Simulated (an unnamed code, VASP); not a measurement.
## Cross-check of BN between VASP and the unnamed code

Aim: how closely do two programs agree when they are given the same cell, functional and k mesh?

Main program and level: unnamed code; plane waves, with VASP 6.6.1 beside it; relaxation of cell and atoms at LDA and zone-centre phonons at LDA.

### Step 1. Set-up

Symmetry: Fmm2, No. 42, orthorhombic system. The conventional cell has a = 2.493 Å, b = 6.494 Å, c = 4.312 Å, α = 90.00°, β = 90.00°, γ = 90.00°. N has 3 B at 1.44 Å nearest. B has 3 N at 1.44 Å nearest. Farther neighbours and most contacts between anions are not listed.

Structure file:

```cif
data_structure
_symmetry_space_group_name_H-M 'Fmm2'
_symmetry_Int_Tables_number 42
_cell_length_a 2.4935
_cell_length_b 6.4941
_cell_length_c 4.3115
_cell_angle_alpha 90.000
_cell_angle_beta 90.000
_cell_angle_gamma 90.000
_cell_volume 69.82
loop_
_atom_site_label
_atom_site_type_symbol
_atom_site_symmetry_multiplicity
_atom_site_Wyckoff_symbol
_atom_site_fract_x
_atom_site_fract_y
_atom_site_fract_z
_atom_site_occupancy
N1 N 4 a 0.50000 0.00000 0.16656 1
B1 B 4 a 0.50000 0.00000 0.50014 1
```

### Step 2. VASP: relaxation of cell and atoms, LDA

The relaxed volume is the usual yardstick between codes: its relative difference is about their pressure difference at one cell divided by the bulk modulus.

Lines of VASP's logs that name or quote its potential files are left out.

INCAR

```
SYSTEM = BN
PREC = Accurate
ENCUT = 520
EDIFF = 1E-08
NELM = 100
ISMEAR = 0
SIGMA = 0.01
LREAL = .FALSE.
ALGO = Normal
GGA = CA
NBANDS = 10
LWAVE = .FALSE.
LCHARG = .FALSE.
KPAR = 2
IBRION = 2
NSW = 60
ISIF = 3
EDIFFG = -0.001
```

POSCAR

```
BN
1.0
    0.0000000000      3.2470306455      2.1557613033
    1.2467312529      0.0000000000      2.1557613033
    1.2467312529      3.2470306455      0.0000000000
N B
1 1
Direct
    0.6665635120      0.6665635120      0.3334364880
    0.0001364780      0.0001364780      0.9998635220
```

KPOINTS

```
Automatic mesh
0
Gamma
12 12 12
0 0 0
```

PAW data sets: N and B (PBE family, release 64).

On the command line:

```console
$ mpirun -np 2 vasp_std
```

Numbers of over 12 decimals in the logs are rounded to 6 here.

The log of the run:

```text
[banner, memory and clock lines left out]
running    2 mpi-ranks, on    1 nodes
 distrk:  each k-point on    1 cores,    2 groups
 distr:  one band on    1 cores,    1 groups

 POSCAR found type information on POSCAR N B
 POSCAR found :  2 types and       2 ions
|                                                                             |
|               ----> ADVICE to this user running VASP <----                  |
|                                                                             |
|     You enforced a specific xc type in the INCAR file but a different       |
|     [... a line on the potential file left out ...]
|     I HOPE YOU KNOW WHAT YOU ARE DOING!                                     |
|                                                                             |

 LDA part: xc-table for (Slater(with rela. corr.)+CA(PZ))
 , standard interpolation
 POSCAR, INCAR and KPOINTS ok, starting setup
 FFT: planning ... GRIDC
 FFT: planning ... GRID_SOFT
 FFT: planning ... GRID
 WAVECAR not read
 entering main loop
       N       E                     dE             d eps       ncg     rms          rms(c)
DAV:   1     0.111796016494E+02    0.11180E+02   -0.47104E+03  5744   0.755E+02
DAV:   2    -0.203111255696E+02   -0.31491E+02   -0.30105E+02  6768   0.167E+02
DAV:   3    -0.210408166973E+02   -0.72969E+00   -0.72863E+00  6742   0.241E+01
DAV:   4    -0.210427825633E+02   -0.19659E-02   -0.19658E-02  6356   0.135E+00
DAV:   5    -0.210427893564E+02   -0.67931E-05   -0.67931E-05  6606   0.724E-02    0.790E+00
DAV:   6    -0.194059840550E+02    0.16368E+01   -0.54514E+00  6382   0.138E+01    0.364E+00
DAV:   7    -0.192199374734E+02    0.18605E+00   -0.25209E-01  6334   0.389E+00    0.217E+00
DAV:   8    -0.191681554654E+02    0.51782E-01   -0.12935E-01  6296   0.228E+00    0.267E-01
DAV:   9    -0.191678137055E+02    0.34176E-03   -0.22331E-03  6198   0.429E-01    0.138E-01
DAV:  10    -0.191677901499E+02    0.23556E-04   -0.17606E-04  6518   0.124E-01    0.221E-02
DAV:  11    -0.191677923162E+02   -0.21664E-05   -0.72528E-06  6402   0.197E-02    0.140E-02
DAV:  12    -0.191677919633E+02    0.35291E-06   -0.20372E-06  6360   0.980E-03    0.413E-04
DAV:  13    -0.191677919726E+02   -0.92475E-08   -0.55334E-08  6354   0.244E-03
   1 F= -.19167792E+02 E0= -.19167792E+02  d E =-.191678E+02
[... from here on, the cycles between the ionic steps are left out ...]
   2 F= -.19167795E+02 E0= -.19167795E+02  d E =-.289185E-05
   3 F= -.19167795E+02 E0= -.19167795E+02  d E =-.312186E-05
   4 F= -.19167798E+02 E0= -.19167798E+02  d E =-.330783E-05
   5 F= -.19167807E+02 E0= -.19167807E+02  d E =-.117811E-04
   6 F= -.19167817E+02 E0= -.19167817E+02  d E =-.222738E-04
   7 F= -.19167813E+02 E0= -.19167813E+02  d E =-.178683E-04
   8 F= -.19167820E+02 E0= -.19167820E+02  d E =-.245542E-04
   9 F= -.19167816E+02 E0= -.19167816E+02  d E =0.391031E-05
  10 F= -.19167820E+02 E0= -.19167820E+02  d E =-.664224E-06
  11 F= -.19167820E+02 E0= -.19167820E+02  d E =0.469489E-06
 trial-energy change:    0.000000  1 .order    0.000000   -0.000001    0.000002
 step:   0.3757(harm=  0.3757)  dis= 0.00000  next Energy=   -19.167820 (dE=-0.167E-06)
 bond charge predicted
       N       E                     dE             d eps       ncg     rms          rms(c)
DAV:   1    -0.191678213492E+02   -0.15056E-05   -0.40087E-05  6064   0.514E-02    0.533E-03
DAV:   2    -0.191678206643E+02    0.68492E-06   -0.18795E-06  6478   0.107E-02    0.239E-03
DAV:   3    -0.191678204926E+02    0.17167E-06   -0.27510E-07  6466   0.409E-03    0.815E-04
DAV:   4    -0.191678204717E+02    0.20896E-07   -0.51534E-08  6288   0.183E-03    0.184E-04
DAV:   5    -0.191678204715E+02    0.16917E-09   -0.24373E-09  2996   0.444E-04
  12 F= -.19167820E+02 E0= -.19167820E+02  d E =-.158642E-06
 curvature:  -0.30 expect dE=-0.601E-08 dE for cont linesearch -0.262E-12
 trial: gam= 0.00972 g(F)=  0.286E-09 g(S)=  0.198E-07 ort = 0.111E-08 (trialstep = 0.961E+00)
 search vector abs. value=  0.203E-07
 reached required accuracy - stopping structural energy minimisation
```

From OUTCAR (step 2):

```text
ion  position               nearest neighbor table
   1  0.667  0.667  0.333-   2 1.44   2 1.44   2 1.44
   2  0.000  0.000  1.000-   1 1.44   1 1.44   1 1.44

  LATTYP: Found a face centered orthorhombic cell.
 ALAT       =     2.4934625058
 B/A-ratio  =     1.7291307154
 C/A-ratio  =     2.6044351082

 Subroutine GETGRP returns: Found  4 space group operations
 (whereof  4 operations were pure point group operations)

The static configuration has the point symmetry C_2v.

 Found    280 irreducible k-points:

   k-points           NKPTS =    280   k-points in BZ     NKDIM =    280   number of bands    NBANDS=     10

   dimension x,y,z NGX =    30 NGY =   20 NGZ =   28
   dimension x,y,z NGXF=    60 NGYF=   40 NGZF=   56

   ENCUT  =  520.0 eV  38.22 Ry    6.18 a.u.   7.25  4.63  6.47*2*pi/ulx,y,z

   NELECT =       8.0000    total number of electrons

 k-points in reciprocal lattice and weights: Automatic mesh
   0.00000000  0.00000000  0.00000000       0.001
   0.08333333  0.00000000  0.00000000       0.005
   0.16666667  0.00000000  0.00000000       0.005
   0.25000000  0.00000000 -0.00000000       0.005
   0.33333333  0.00000000  0.00000000       0.005
   0.41666667  0.00000000  0.00000000       0.005
   0.50000000  0.00000000 -0.00000000       0.002
   0.08333333  0.08333333  0.00000000       0.001
   0.16666667  0.08333333  0.00000000       0.005
[...]
-0.08333333  0.41666667  0.50000000       0.001
   0.00000000  0.50000000  0.50000000       0.001

 average (electrostatic) potential at core
       1 -64.6365       2 -28.7160

 E-fermi :   2.5363

 k-point     1 :       0.0000    0.0000    0.0000
  band No.  band energies     occupation
      1     -15.4864      2.00000
      2      -1.8879      2.00000
      3       0.9134      2.00000
      4       0.9169      2.00000
      5       7.2571      0.00000
      6      13.8187      0.00000
      7      13.9395      0.00000
      8      15.4188      0.00000
      9      17.3783      0.00000
    ...

 k-point     2 :       0.0833    0.0000    0.0000
  band No.  band energies     occupation
      1     -15.3429      2.00000
      2      -1.7729      2.00000
      3       0.3615      2.00000
      4       0.6509      2.00000
      5       7.5888      0.00000
      6      13.8288      0.00000
      7      14.4530      0.00000
      8      14.9068      0.00000
      9      17.8263      0.00000
    ...

 k-point     3 :       0.1667    0.0000    0.0000
  band No.  band energies     occupation
      1     -14.9210      2.00000
      2      -1.4418      2.00000
      3      -1.0154      2.00000
      4       0.0102      2.00000
      5       8.4560      0.00000
      6      13.5306      0.00000
      7      13.7058      0.00000
      8      16.0758      0.00000
      9      18.9065      0.00000
    ...

  Total       -0.0007297      0.0000392     -0.0005351      0.0000000      0.0000000      0.0000000
  in kB       -0.0667031      0.0035816     -0.0489146      0.0000000      0.0000000      0.0000000
  external PRESSURE =      -0.0373454 kB  Pullay stress =       0.0000000 kB

  energy-cutoff  :      520.00
  volume of cell :       17.53
      direct lattice vectors                 reciprocal lattice vectors
     0.000000000  3.260280225  2.155970026    -0.401027981  0.153361050  0.231914170
     1.246795793  0.000000000  2.155970026     0.401027981 -0.153361050  0.231914170
     1.246795793  3.260280225  0.000000000     0.401027981  0.153361050 -0.231914170

 POSITION                                       TOTAL-FORCE (eV/Angst)
 -----------------------------------------------------------------------------------
      1.24680      3.26028      2.87420         0.000000      0.000000     -0.000054
      1.24680      3.26028      0.00057        -0.000000      0.000000      0.000054
 -----------------------------------------------------------------------------------
    total drift:                                0.000002      0.000012     -0.000061

  FREE ENERGIE OF THE ION-ELECTRON SYSTEM (eV)
  ---------------------------------------------------
  free  energy   TOTEN  =       -19.1678204715 eV

  energy  without entropy=      -19.1678204715  energy(sigma->0) =      -19.16782047

 reached required accuracy - stopping structural energy minimisation

[... 3 further parts left out ...]
```

CONTCAR:

```
BN
   1.00000000000000
     0.0000000000000000    3.2602802247232887    2.1559700259319756
     1.2467957930878577    0.0000000000000000    2.1559700259319756
     1.2467957930878577    3.2602802247232887    0.0000000000000000
  N               B
     1     1
Direct
     0.6665671305658472    0.6665671305658472    0.3334328694341527
     0.0001328594341577    0.0001328594341577    0.9998671405658421
```

The PAW data sets were made with PBE, though LDA sets exist; this is a small mismatch. The run keeps the 4 symmetry operations of its start, so it cannot find a distortion of lower symmetry.

### Step 3. The unnamed code: relaxation of cell and atoms, LDA

The unnamed code runs on its default PAW (the set named soft_2) files.

The same cell, functional (in two slightly different forms), mesh and smearing now go to the unnamed code, which takes its cutoff from its data sets.

input.yaml

```yaml
crystal:
  lattice:
    - [0.0, 3.2470306455, 2.1557613033]
    - [1.2467312529, 0.0, 2.1557613033]
    - [1.2467312529, 3.2470306455, 0.0]
  atoms:
    - { symbol: "N", position: [0.666563512, 0.666563512, 0.333436488] }
    - { symbol: B, position: [0.000136478, 0.000136478, 0.999863522] }
hamiltonian:
  xc: lda
  pseudopotentials: { kind: paw }
kpoints:
  mp_grid: { grid: [12, 12, 12] }
scf:
  occupations: { method: gaussian, width: 0.01 }
relax:
  f_tol: 0.01
  max_steps: 60
  cell: { stress_tol: 0.05 }
output:
  forces: true
  stress: true
```

On the command line:

```console
$ dft run input.yaml --threads 4 --pin off --max-ram 9216MiB --backend cpu --events-out ev --progress --plain --runs-dir out
```

The log of the run:

```text
Engine: dft, aarch64-unknown-linux-gnu
Pseudopotentials: kind: paw
Pseudopotential: N, paw, valence charge 5, recommended cutoff 420 eV (normal), N.paw
Pseudopotential: B, paw, valence charge 3, recommended cutoff 420 eV (normal), B.paw
Functional definition: SPW92
  exchange = slater_x
  correlation = pw_c
Crystal: 2 atoms, lattice volume = 17.454 Å³
Basis set: ecut = 420 eV, 337 PW (Γ)
Bands: 8, of which v1, the nominal top of the filled ones, is band 4 counted from 1 (3 counted from 0)
Symmetry: 4 space group operations
Space group: Fmm2 (ITA 42), of the structure as read, at distance tolerance 2.6e-5 Å
k-points: 280 of 1728 (time reversal used)
Non-local potential: N, projectors of the file, l = 0: 2, l = 1: 2, l = 2: 1
Non-local potential: B, projectors of the file, l = 0: 2, l = 1: 2, l = 2: 1
PAW form: soft (Blöchl's): semilocal exchange-correlation on the pseudo side does not see the compensation charge
PAW frozen core: N, regenerated for the run's functional, and the local potential with it (the file was generated under x = pbe(κ = 0.804, μ = 0.219515), c = pbe(β = 0.066725))
PAW frozen core: B, regenerated for the run's functional, and the local potential with it (the file was generated under x = pbe(κ = 0.804, μ = 0.219515), c = pbe(β = 0.066725))
PAW one-centre angular grid: N, 110 points (default); XC on 64 Gauss nodes
PAW one-centre angular grid: B, 110 points (default); XC on 64 Gauss nodes
Initial density: superposition of atomic densities (neutral atoms: chi_scale 0, normalization atom), corrected by the library's trained network
Initial wavefunctions: pseudopotential atomic-orbital guess
Functional: x = slater, c = lda
SCF iter   1: F=—  HF=-526.346214 eV  |F-HF|=—  |Δ(HF+E_count)|=         —  Δρ=8.80e-3  dr2=1.23e-2  ethr=1.77e-3  ⟨swp⟩=4.9  Hψ=15098  notcnv=0
preconditioner: auto → none  [insulator: Δε(μ)=3.222 eV  Ē_g=18.534 eV  σ=0.010 eV  W_gap=1.00  n_scr=2 (ndim 8)  ℏωp=25.1 eV  f_vac=0.000  D(μ)=0.00/eV (n_scr^D=0)  ε∞_Penn≈2.8]
SCF iter   2: F=—  HF=-526.343514 eV  |F-HF|=—  |Δ(HF+E_count)|=   2.70e-3  Δρ=4.19e-3  dr2=1.38e-3  ethr=1.54e-4  ⟨swp⟩=2.3  Hψ=5822  notcnv=0
SCF iter   3: F=—  HF=-526.343124 eV  |F-HF|=—  |Δ(HF+E_count)|=   3.90e-4  Δρ=1.59e-3  dr2=1.86e-4  ethr=1.73e-5  ⟨swp⟩=2.2  Hψ=4209  notcnv=0
SCF iter   4: F=—  HF=-526.343086 eV  |F-HF|=—  |Δ(HF+E_count)|=   3.82e-5  Δρ=2.58e-4  dr2=5.59e-6  ethr=2.32e-6  ⟨swp⟩=1.0  Hψ=2242  notcnv=0
SCF iter   5: F=—  HF=-526.343086 eV  |F-HF|=—  |Δ(HF+E_count)|=   2.70e-7  Δρ=2.81e-5  dr2=6.37e-8  ethr=6.99e-8  ⟨swp⟩=2.1  Hψ=3267  notcnv=0
SCF iter   6: F=-526.343086 eV  HF=-526.343086 eV  |F-HF|=2.18e-9  |Δ(HF+E_count)|=   1.02e-8  Δρ=8.75e-6  dr2=4.05e-9  ethr=7.97e-10  ⟨swp⟩=2.0  Hψ=7692  notcnv=0
SCF 1 converged in 6 iterations: F = -526.343086 eV  dr2 = 4.05e-9
  greatest PAW one-centre occupation: 0.793 electrons in one spin orbital (limit 2), on the N atom at site 0 (counted from 0), in its partial waves of l = 0
relax step   1: F+E_penalty+E_count = -526.34308572 eV  Δ(F+E_penalty+E_count) = +0.000e0 eV  max|allowed force component| = 3.534e-4 eV/Å  Δτ_max = 0.0000 Å  P = -0.829 GPa  Ω = 17.454 Å³  (6 SCF iters, dr2 threshold 1.00e-7 eV, accepted)
[...]
relax step   2: F+E_penalty+E_count = -526.34304183 eV  Δ(F+E_penalty+E_count) = +4.389e-5 eV  max|allowed force component| = 1.044e-3 eV/Å  Δτ_max = 0.0000 Å  P = -0.316 GPa  Ω = 17.503 Å³  energy of the carried Pulay correction = -2.825e-4 eV  (3 SCF iters, dr2 threshold 2.00e-7 eV, accepted)
[...]
relax step   3: F+E_penalty+E_count = -526.34298439 eV  Δ(F+E_penalty+E_count) = +5.745e-5 eV  max|allowed force component| = 1.036e-3 eV/Å  Δτ_max = 0.0000 Å  P = +0.001 GPa  Ω = 17.517 Å³  energy of the carried Pulay correction = -3.728e-4 eV  (4 SCF iters, dr2 threshold 2.00e-7 eV, accepted)
[...]
relax step   4: F+E_penalty+E_count = -526.34336226 eV  Δ(F+E_penalty+E_count) = -3.779e-4 eV  max|allowed force component| = 1.028e-3 eV/Å  Δτ_max = 0.0000 Å  P = +0.031 GPa  Ω = 17.517 Å³  stress off target by 8.40e-2 GPa  SCF on the basis re-selected at this cell (its energy is not comparable with the rows above)  (4 SCF iters)
[...]
relax step   5: F+E_penalty+E_count = -526.34320493 eV  Δ(F+E_penalty+E_count) = +1.573e-4 eV  max|allowed force component| = 5.066e-4 eV/Å  Δτ_max = 0.0000 Å  P = +0.014 GPa  Ω = 17.548 Å³  energy of the carried Pulay correction = -1.668e-4 eV  (4 SCF iters, dr2 threshold 1.76e-8 eV, accepted)
[...]
relax step   6: F+E_penalty+E_count = -526.34337979 eV  Δ(F+E_penalty+E_count) = -1.749e-4 eV  max|allowed force component| = 5.327e-4 eV/Å  Δτ_max = 0.0000 Å  P = +0.021 GPa  Ω = 17.548 Å³  stress off target by 3.26e-2 GPa  SCF on the basis re-selected at this cell (its energy is not comparable with the rows above)  (4 SCF iters)
basis re-selected at this cell: Δ(F+E_penalty+E_count) = -1.749e-4 eV, ΔP = +0.007 GPa vs the last step (what re-selecting the basis moved, of the pressure what is left beyond the Pulay correction that the steps carried, after the strain that the cell walked since its last selection, with what the two solves' SCF thresholds leave and, on support functions, any second-order correction that the steps lacked; it is no m [...]
SCF converged after 4 iterations
Free energy (F): -526.343380 eV
Harris-Foulkes:  -526.343380 eV  (|F-HF|=1.72e-11)
Internal energy: -526.343380 eV  (E = F + TS)
E sigma→0 (E₀):  -526.343380 eV
Fermi energy:    6.574633 eV
--- Per-component energies (eV) ---
  E_band       = -19.083238
  E_kinetic    = 183.785814
  E_local      = -341.988148  (includes V_loc(G=0)·N_el)
  E_nonlocal   = 60.061603
  E_hartree    = 108.674894
  E_xc         = -91.256095
  E_vxc        = -113.802743  (∫ρ·V_xc dr)
  E_paw        = -191.857564  (= ΣΔE_a)
  E_vpaw       = -24.489677  (= ΣTr[D̂ρ^β])
  E_aug_tail   = 0.000092  (compensation charges beyond the density's cutoff)
  E_ewald      = -253.889854
  E_core_change = 0.125878  (= ΣΔE_core)
  E_smearing   = -0.000000  (= −TS)
  E_closure    = 0.000000  (closes the sum)
  Σ components = -526.343380   (vs F -526.343380, Δ=0.00e0)
--- Forces (eV/Å), atoms counted from 1 ---
  atom   1  N      0.00000000     0.00000000     0.00053268
  atom   2  B      0.00000000     0.00000000    -0.00053264
  max |Σ_I F_I| component: 4.46e-8 eV/Å
--- Stress (GPa, compression-positive) ---
        0.010129       0.000000       0.000000
        0.000000       0.032590       0.000000
        0.000000       0.000000       0.019391
  P = ⅓ Tr σ = 0.0207 GPa (0.207 kbar)
--- Relaxed structure (4 steps of the walk, 4 accepted, 2 SCFs on fresh bases) ---
  F+E_penalty+E_count = -526.34337979 eV   max|allowed force component| = 5.327e-4 eV/Å   (the final SCF, on the basis selected at the relaxed cell)
  cell:  # Å, volume = 17.5485 Å³
    - [0.0, 3.272647, 2.153243]
    - [1.245136, 0.0, 2.153243]
    - [1.245136, 3.272647, 0.0]
  atoms:
    - { symbol: N, position: [0.666571, 0.666571, 0.333429] }
    - { symbol: B, position: [0.00012919, 0.00012919, 0.999871] }
```

Run time: 8.4 s. Hardware: 4 threads of Arm Neoverse V1, shared host; peak memory 0.37 GiB.

### Step 4. Comparison

Known differences besides the potentials themselves: the two LDA forms differ slightly; both relaxations stop at a tolerance, which leaves soft axes loose, and VASP keeps its plane-wave basis; the cutoff is 420 eV in the unnamed code and 520 eV in VASP; the unnamed code makes its cores anew for this functional, VASP keeps those of its PBE data sets; VASP's log shows a relativistic correction to its local exchange, the unnamed code's none; the unnamed code adds a Pulay correction to the stress that steers its cell, VASP none. Total energies have different zeros and are not compared.

Both answers:

```
                                         quantity  unnamed  VASP  difference
                                      volume (Å³)   17.55  17.53     +0.12 %
edge a after relaxation, in the typed setting (Å)   3.917  3.909     +0.23 %
edge b after relaxation, in the typed setting (Å)   2.487  2.490     -0.13 %
edge c after relaxation, in the typed setting (Å)   3.502  3.490     +0.32 %
```

The walks stopped with 0.02 GPa left in the unnamed code and 0.00 GPa in VASP; each walk ends within a tolerance, so the volume difference is uncertain by about these residues over the bulk modulus, most in soft cells.

(Part 1 of 2 ends here.)

[Lines on the potential files, build, host, timing and source positions are cut from VASP's logs without a mark.]

[Logs are printed without paths, hosts, clocks, repeated set-up lines and the standing remarks that a program may print on its own settings, such as how far it seeks lower states.]

[Hosts, paths, dates, database ids (printed as entryN), source tags and the programs' standing remarks are cut or masked in the printed files.]

[VASP's PBE data sets in a run with another functional are called a small mismatch above; for pressures it isn't always small: they can move by 1 GPa and more.]
